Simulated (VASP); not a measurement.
# Si (P6_3/mmc) in VASP: a series of runs

The runs below take Si through single point, with PBE.

Program: VASP 6.6.1. These are calculated values, not measurements. Logs are shortened: lines on timing, memory, paths and dates and some standing lists are left out, and cuts for length are marked.

## 1. The cell of the first run

Symmetry: P6_3/mmc, No. 194, hexagonal system. Conventional cell: a = 3.885 Å, b = 3.885 Å, c = 6.254 Å, α = 90.00°, β = 90.00°, γ = 120.00°. Around Si (site symmetry 3m) lie 4 Si at 2.16 to 2.44 Å.

This isn't the form of Si at room conditions, which is diamond.

## 2. Single point, PBE

Contents of INCAR:

```
SYSTEM = Si
PREC     = Accurate       ! precision mode
ENCUT    = 520            ! plane-wave cutoff, eV
EDIFF    = 1E-7           ! SCF threshold, eV
ISMEAR   = 0              ! smearing method
SIGMA    = 0.05           ! smearing width, eV
LREAL    = .False.        ! projectors in reciprocal space
LASPH    = .True.         ! aspherical terms in the spheres
NELM     = 100            ! most SCF steps
ALGO     = Normal         ! electronic algorithm
ISIF     = 2              ! what is computed and relaxed
LWAVE    = .False.        ! write WAVECAR
LCHARG   = .False.        ! write CHGCAR
GGA      = PE             ! functional
NBANDS   = 16             ! bands
```

Contents of KPOINTS:

```
Automatic mesh
0
Gamma
  12 12 6
  0 0 0
```

Contents of POSCAR:

```
Si
1.0
    3.8850721999      0.0000000000      0.0000000000
   -1.9425361000      3.3645712207      0.0000000000
    0.0000000000      0.0000000000      6.2538007202
Si
4
Direct
    0.3333333333      0.6666666667      0.0770726086
    0.6666666667      0.3333333333      0.5770726086
    0.3333333333      0.6666666667      0.4229273914
    0.6666666667      0.3333333333      0.9229273914
```

Potentials or basis: VASP PAW PBE potentials, release 64 (Si).

Launch:

```console
cat potpaw_PBE.64/Si/POTCAR > POTCAR
mpirun -np 1 vasp_std > vasp.out
```

OUTCAR:

```text
SYSTEM = Si
   PREC = Accurate
   ENCUT = 520
   EDIFF = 1E-7
   ISMEAR = 0
   LREAL = .False.
   LASPH = .True.
   NELM = 100
   ISIF = 2
   GGA = PE

 ion  position               nearest neighbor table
   1  0.333  0.667  0.077-   3 2.16   4 2.44   4 2.44   4 2.44
   2  0.667  0.333  0.577-   4 2.16   3 2.44   3 2.44   3 2.44
   3  0.333  0.667  0.423-   1 2.16   2 2.44   2 2.44   2 2.44
   4  0.667  0.333  0.923-   2 2.16   1 2.44   1 2.44   1 2.44

  LATTYP: Found a hexagonal cell.
 ALAT       =     3.8850721999
 C/A-ratio  =     1.6097000000

  Lattice vectors:

 A1 = (   3.8850721999,   0.0000000000,   0.0000000000)
 A2 = (  -1.9425361000,   3.3645712207,   0.0000000000)
 A3 = (   0.0000000000,   0.0000000000,   6.2538007202)

Analysis of symmetry for initial positions (statically):
=====================================================================
 Subroutine PRICEL returns:
 Original cell was already a primitive cell.

 Routine SETGRP: Setting up the symmetry group for a
 hexagonal supercell.

 Subroutine GETGRP returns: Found 24 space group operations
 (whereof 12 operations were pure point group operations)
 out of a pool of 24 trial point group operations.

The static configuration has the point symmetry D_3d.
 The point group associated with its full space group is D_6h.

Analysis of symmetry for dynamics (positions and initial velocities):
=====================================================================
 Subroutine PRICEL returns:
 Original cell was already a primitive cell.

 Routine SETGRP: Setting up the symmetry group for a
 hexagonal supercell.

 Subroutine GETGRP returns: Found 24 space group operations
 (whereof 12 operations were pure point group operations)
 out of a pool of 24 trial point group operations.

The dynamic configuration has the point symmetry D_3d.
 The point group associated with its full space group is D_6h.

 Subroutine INISYM returns: Found 24 space group operations
 (whereof 12 operations are pure point group operations),
 and found     1 'primitive' translations

----------------------------------------------------------------------------------------

                                     Primitive cell

  volume of cell :      81.7472

  direct lattice vectors                    reciprocal lattice vectors
     3.885072200  0.000000000  0.000000000     0.257395474  0.148607346  0.000000000
    -1.942536100  3.364571221  0.000000000     0.000000000  0.297214692  0.000000000
     0.000000000  0.000000000  6.253800720     0.000000000  0.000000000  0.159902761

  length of vectors
     3.885072200  3.885072200  6.253800720     0.297214692  0.297214692  0.159902761

  position of ions in fractional coordinates (direct lattice)
     0.333333333  0.666666667  0.077072609
     0.666666667  0.333333333  0.577072609
     0.333333333  0.666666667  0.422927391
     0.666666667  0.333333333  0.922927391

  ion indices of the primitive-cell ions
   primitive index   ion index
                 1           1
                 2           2
                 3           3
                 4           4

----------------------------------------------------------------------------------------

 KPOINTS: Automatic mesh

Automatic generation of k-mesh.
 Grid dimensions read from file:
 generate k-points for:   12   12    6

 Generating k-lattice:

  Cartesian coordinates                     Fractional coordinates (reciprocal lattice)
     0.021449623  0.012383946  0.000000000     0.083333333  0.000000000  0.000000000
     0.000000000  0.024767891  0.000000000     0.000000000  0.083333333  0.000000000
     0.000000000  0.000000000  0.026650460     0.000000000  0.000000000  0.166666667

  Length of vectors
     0.024767891  0.024767891  0.026650460

  Shift w.r.t. Gamma in fractional coordinates (k-lattice)
     0.000000000  0.000000000  0.000000000

 Subroutine IBZKPT returns following result:
 ===========================================

 Found     76 irreducible k-points:

 Following reciprocal coordinates:
            Coordinates               Weight
  0.000000  0.000000  0.000000      1.000000
  0.083333  0.000000  0.000000      6.000000
  0.166667  0.000000  0.000000      6.000000
  0.250000  0.000000  0.000000      6.000000
  0.333333  0.000000  0.000000      6.000000
  0.416667  0.000000  0.000000      6.000000
[... 16 lines left out ...]
  0.250000  0.000000  0.166667     12.000000
  0.333333  0.000000  0.166667     12.000000
 [... further k-points ...]
   k-points           NKPTS =     76   k-points in BZ     NKDIM =     76   number of bands    NBANDS=     16
   number of dos      NEDOS =    301   number of ions     NIONS =      4
   total plane-waves  NPLWV =  43200
   dimension x,y,z NGX =    30 NGY =   30 NGZ =   48
   dimension x,y,z NGXF=    60 NGYF=   60 NGZF=   96
   ions per type =               4
   NGX,Y,Z   is equivalent  to a cutoff of  12.84, 12.84, 12.76 a.u.
   NGXF,Y,Z  is equivalent  to a cutoff of  25.67, 25.67, 25.52 a.u.
 SYSTEM =  Si
   PREC   = accura    normal or accurate (medium, high low for compatibility)
   ISTART =      0    job   : 0-new  1-cont  2-samecut
   ICHARG =      2    charge: 1-file 2-atom 10-const
   ISPIN  =      1    spin polarized calculation?
   LNONCOLLINEAR =      F non collinear calculations
   LSORBIT =      F    spin-orbit coupling
   LASPH  =      T    aspherical Exc in radial PAW
   ENCUT  =  520.0 eV  38.22 Ry    6.18 a.u.   7.22  7.22 11.63*2*pi/ulx,y,z
   NELM   =    100;   NELMIN=  2; NELMDL= -5     # of ELM steps
   EDIFF  = 0.1E-06   stopping-criterion for ELM
   LREAL  =      F    real-space projection
   EDIFFG = 0.1E-05   stopping-criterion for IOM
   NSW    =      0    number of steps for IOM
   IBRION =     -1    ionic relax: 0-MD 1-quasi-New 2-CG
   NFREE  =      0    steps in history (QN), initial steepest desc. (CG)
   ISIF   =      2    stress and relaxation
   ISYM   =      2    0-nonsym 1-usesym 2-fastsym
   POTIM  = 0.5000    time-step for ionic-motion
   TEBEG  =    0.0;   TEEND  =   0.0 temperature during run
   PSTRESS=    0.0 pullay stress
   NELECT =      16.0000    total number of electrons
   NUPDOWN=      -1.0000    fix difference up-down
   EMIN   =  10.00;   EMAX   =-10.00  energy-range for DOS
   EFERMI =   0.00;   METHOD = LEGACY
   ISMEAR =     0;   SIGMA  =   0.05  broadening in eV -4-tet -1-fermi 0-gaus
   EFERMI_NEDOS =   21; number of points for ismear=-14 and -15
   IALGO  =     38    algorithm
   IMIX   =      4    mixing-type and parameters
     AMIX     =   0.40;   BMIX     =  1.00
     AMIX_MAG =   1.60;   BMIX_MAG =  1.00
  volume/ion in A,a.u.               =      20.44       137.91
  Fermi-wavevector in a.u.,A,eV,Ry     =   0.950511  1.796206 12.292475  0.903471
  Thomas-Fermi vector in A             =   2.078895
   LORBIT       =      0    0 simple, 1 ext, 2 COOP (PROOUT), +10 PAW based schemes
   GGA     = PE    functional components
   LHFCALC =     F    Hartree Fock is set to
   AEXX    =    0.0000 exact exchange contribution
   IVDW    =     0    specifies the selected vdW correction
   LEPSILON=     F    determine dielectric tensor
   LRPA    =     F    only Hartree local field effects (RPA)
 non-spin polarized calculation
 Gauss-broadening in eV      SIGMA  =   0.05
  energy-cutoff  :      520.00
  volume of cell :       81.75
 maximum number of plane-waves:      2226
 NGX is ok and might be reduce to    30
   NGX = 15   NGY = 15   NGZ = 23

 number of electron      16.0000002 magnetization

 Free energy of the ion-electron system (eV)
  ---------------------------------------------------
  ext. energy  EPLUGINS =         0.00000000
  ---------------------------------------------------
  free energy    TOTEN  =       -21.01388613 eV

  energy without entropy =      -21.01368296  energy(sigma->0) =      -21.01378454

 E-fermi :   6.2749     XC(G=0):  -9.3285

 val. band max:        6.2313353837   @ k =   0.0833   0.0000   0.0000
 cond. band min:       6.3322341409   @ k =   0.3333   0.2500   0.0000
 fundamental gap:      0.1008987572
 Fermi energy:         6.2749223292

 k-point     1 :       0.0000    0.0000    0.0000
  band No.  band energies     occupation
      1      -6.2698      2.00000
      2      -3.4403      2.00000
      3      -2.1257      2.00000
      4       4.3662      2.00000
      5       4.3662      2.00000
      6       4.6426      2.00000
[... 8 lines left out ...]
     15      10.3963      0.00000
     16      11.4297      0.00000

 k-point     2 :       0.0833    0.0000    0.0000
  band No.  band energies     occupation
      1      -6.1944      2.00000
      2      -3.3604      2.00000
      3      -2.0956      2.00000
      4       3.7286      2.00000
      5       4.2041      2.00000
      6       4.5281      2.00000
[... 8 lines left out ...]
     15      10.6975      0.00000
     16      10.9978      0.00000

 k-point     3 :       0.1667    0.0000    0.0000
  band No.  band energies     occupation
      1      -5.9706      2.00000
      2      -3.1224      2.00000
      3      -2.0274      2.00000
      4       2.6226      2.00000
      5       3.8443      2.00000
      6       4.1982      2.00000
[... 8 lines left out ...]
     15      11.4599      0.00000
     16      11.4874      0.00000

 k-point     4 :       0.2500    0.0000    0.0000
  band No.  band energies     occupation
      1      -5.6075      2.00000
      2      -2.7326      2.00000
      3      -2.0033      2.00000
      4       1.6298      2.00000
      5       3.1458      2.00000
      6       3.4645      2.00000
[... 8 lines left out ...]
     15      12.0217      0.00000
     16      12.1152      0.00000
[... 324 lines left out ...]
 k-point    22 :       0.1667    0.0000    0.1667
  band No.  band energies     occupation
      1      -5.8754      2.00000
      2      -3.7066      2.00000
      3      -1.3043      2.00000
      4       2.7284      2.00000
      5       3.4138      2.00000
      6       3.9264      2.00000
[... 8 lines left out ...]
     15      11.1503      0.00000
     16      11.2808      0.00000

 k-point    23 :       0.2500    0.0000    0.1667
  band No.  band energies     occupation
      1      -5.5137      2.00000
      2      -3.3711      2.00000
      3      -1.2756      2.00000
      4       1.7819      2.00000
      5       2.4986      2.00000
      6       3.5479      2.00000
[... 8 lines left out ...]
     15      11.9947      0.00000
     16      12.0712      0.00000

 k-point    24 :       0.3333    0.0000    0.1667
  band No.  band energies     occupation
      1      -5.0368      2.00000
      2      -2.9919      2.00000
      3      -1.4142      2.00000
      4       1.2342      2.00000
      5       1.4771      2.00000
      6       3.2414      2.00000
[... 8 lines left out ...]
     15      12.8484      0.00000
     16      13.0753      0.00000

 [... further k-points ...]

------------------------ aborting loop because EDIFF is reached ----------------------------------------

  FORCE on cell =-STRESS in cart. coord.  units (eV):
  Direction    XX          YY          ZZ          XY          YZ          ZX
  --------------------------------------------------------------------------------------
  -------------------------------------------------------------------------------------
  Total       -2.5829661     -2.5829661      8.2213083      0.0000000     -0.0000000      0.0000000
  in kB      -50.6239963    -50.6239963    161.1308358      0.0000000     -0.0000000      0.0000000
  external PRESSURE =      19.9609478 kB  Pullay stress =       0.0000000 kB

 VOLUME and BASIS-vectors are now :
 -----------------------------------------------------------------------------
  energy-cutoff  :      520.00
  volume of cell :       81.75
      direct lattice vectors                 reciprocal lattice vectors
     3.885072200  0.000000000  0.000000000     0.257395474  0.148607346  0.000000000
    -1.942536100  3.364571221  0.000000000     0.000000000  0.297214692  0.000000000
     0.000000000  0.000000000  6.253800720     0.000000000  0.000000000  0.159902761

 POSITION                                       TOTAL-FORCE (eV/Angst)
 -----------------------------------------------------------------------------------
     -0.00000      2.24305      0.48200        -0.000000     -0.000000     -3.414613
      1.94254      1.12152      3.60890         0.000000     -0.000000     -3.414613
     -0.00000      2.24305      2.64490         0.000000      0.000000      3.414613
      1.94254      1.12152      5.77180         0.000000      0.000000      3.414613
 -----------------------------------------------------------------------------------
    total drift:                               -0.000000      0.000000      0.000000

  FREE ENERGIE OF THE ION-ELECTRON SYSTEM (eV)
  ---------------------------------------------------
  free  energy   TOTEN  =       -21.0138861293 eV

  energy  without entropy=      -21.0136829572  energy(sigma->0) =      -21.01378454
```

Wall time 48 s (1 thread of AMD EPYC 9R45 (Zen 5), shared host); peak memory 0.19 GiB.

Results:

| Item | Value |
| --- | --- |
| Free energy | -21.0139 eV |
| Pressure | 2.0 GPa |
| Largest force | 3.415 eV/Å |
| Band gap on the k mesh | none (metal or under the smearing width) |

Forces in eV/Å, atoms in the order of the input:
```
Si   0.000  0.000 -3.415
Si   0.000  0.000 -3.415
Si   0.000  0.000  3.415
Si   0.000  0.000  3.415
```

Stress tensor (GPa, compression positive):
```
-5.06  0.00  0.00
 0.00 -5.06  0.00
 0.00  0.00 16.11
```

Caveat: forces of over 1 eV/Å show positions far from the minimum, so gaps and moduli don't describe the material at rest.

(Continued in part 2 of 2.)
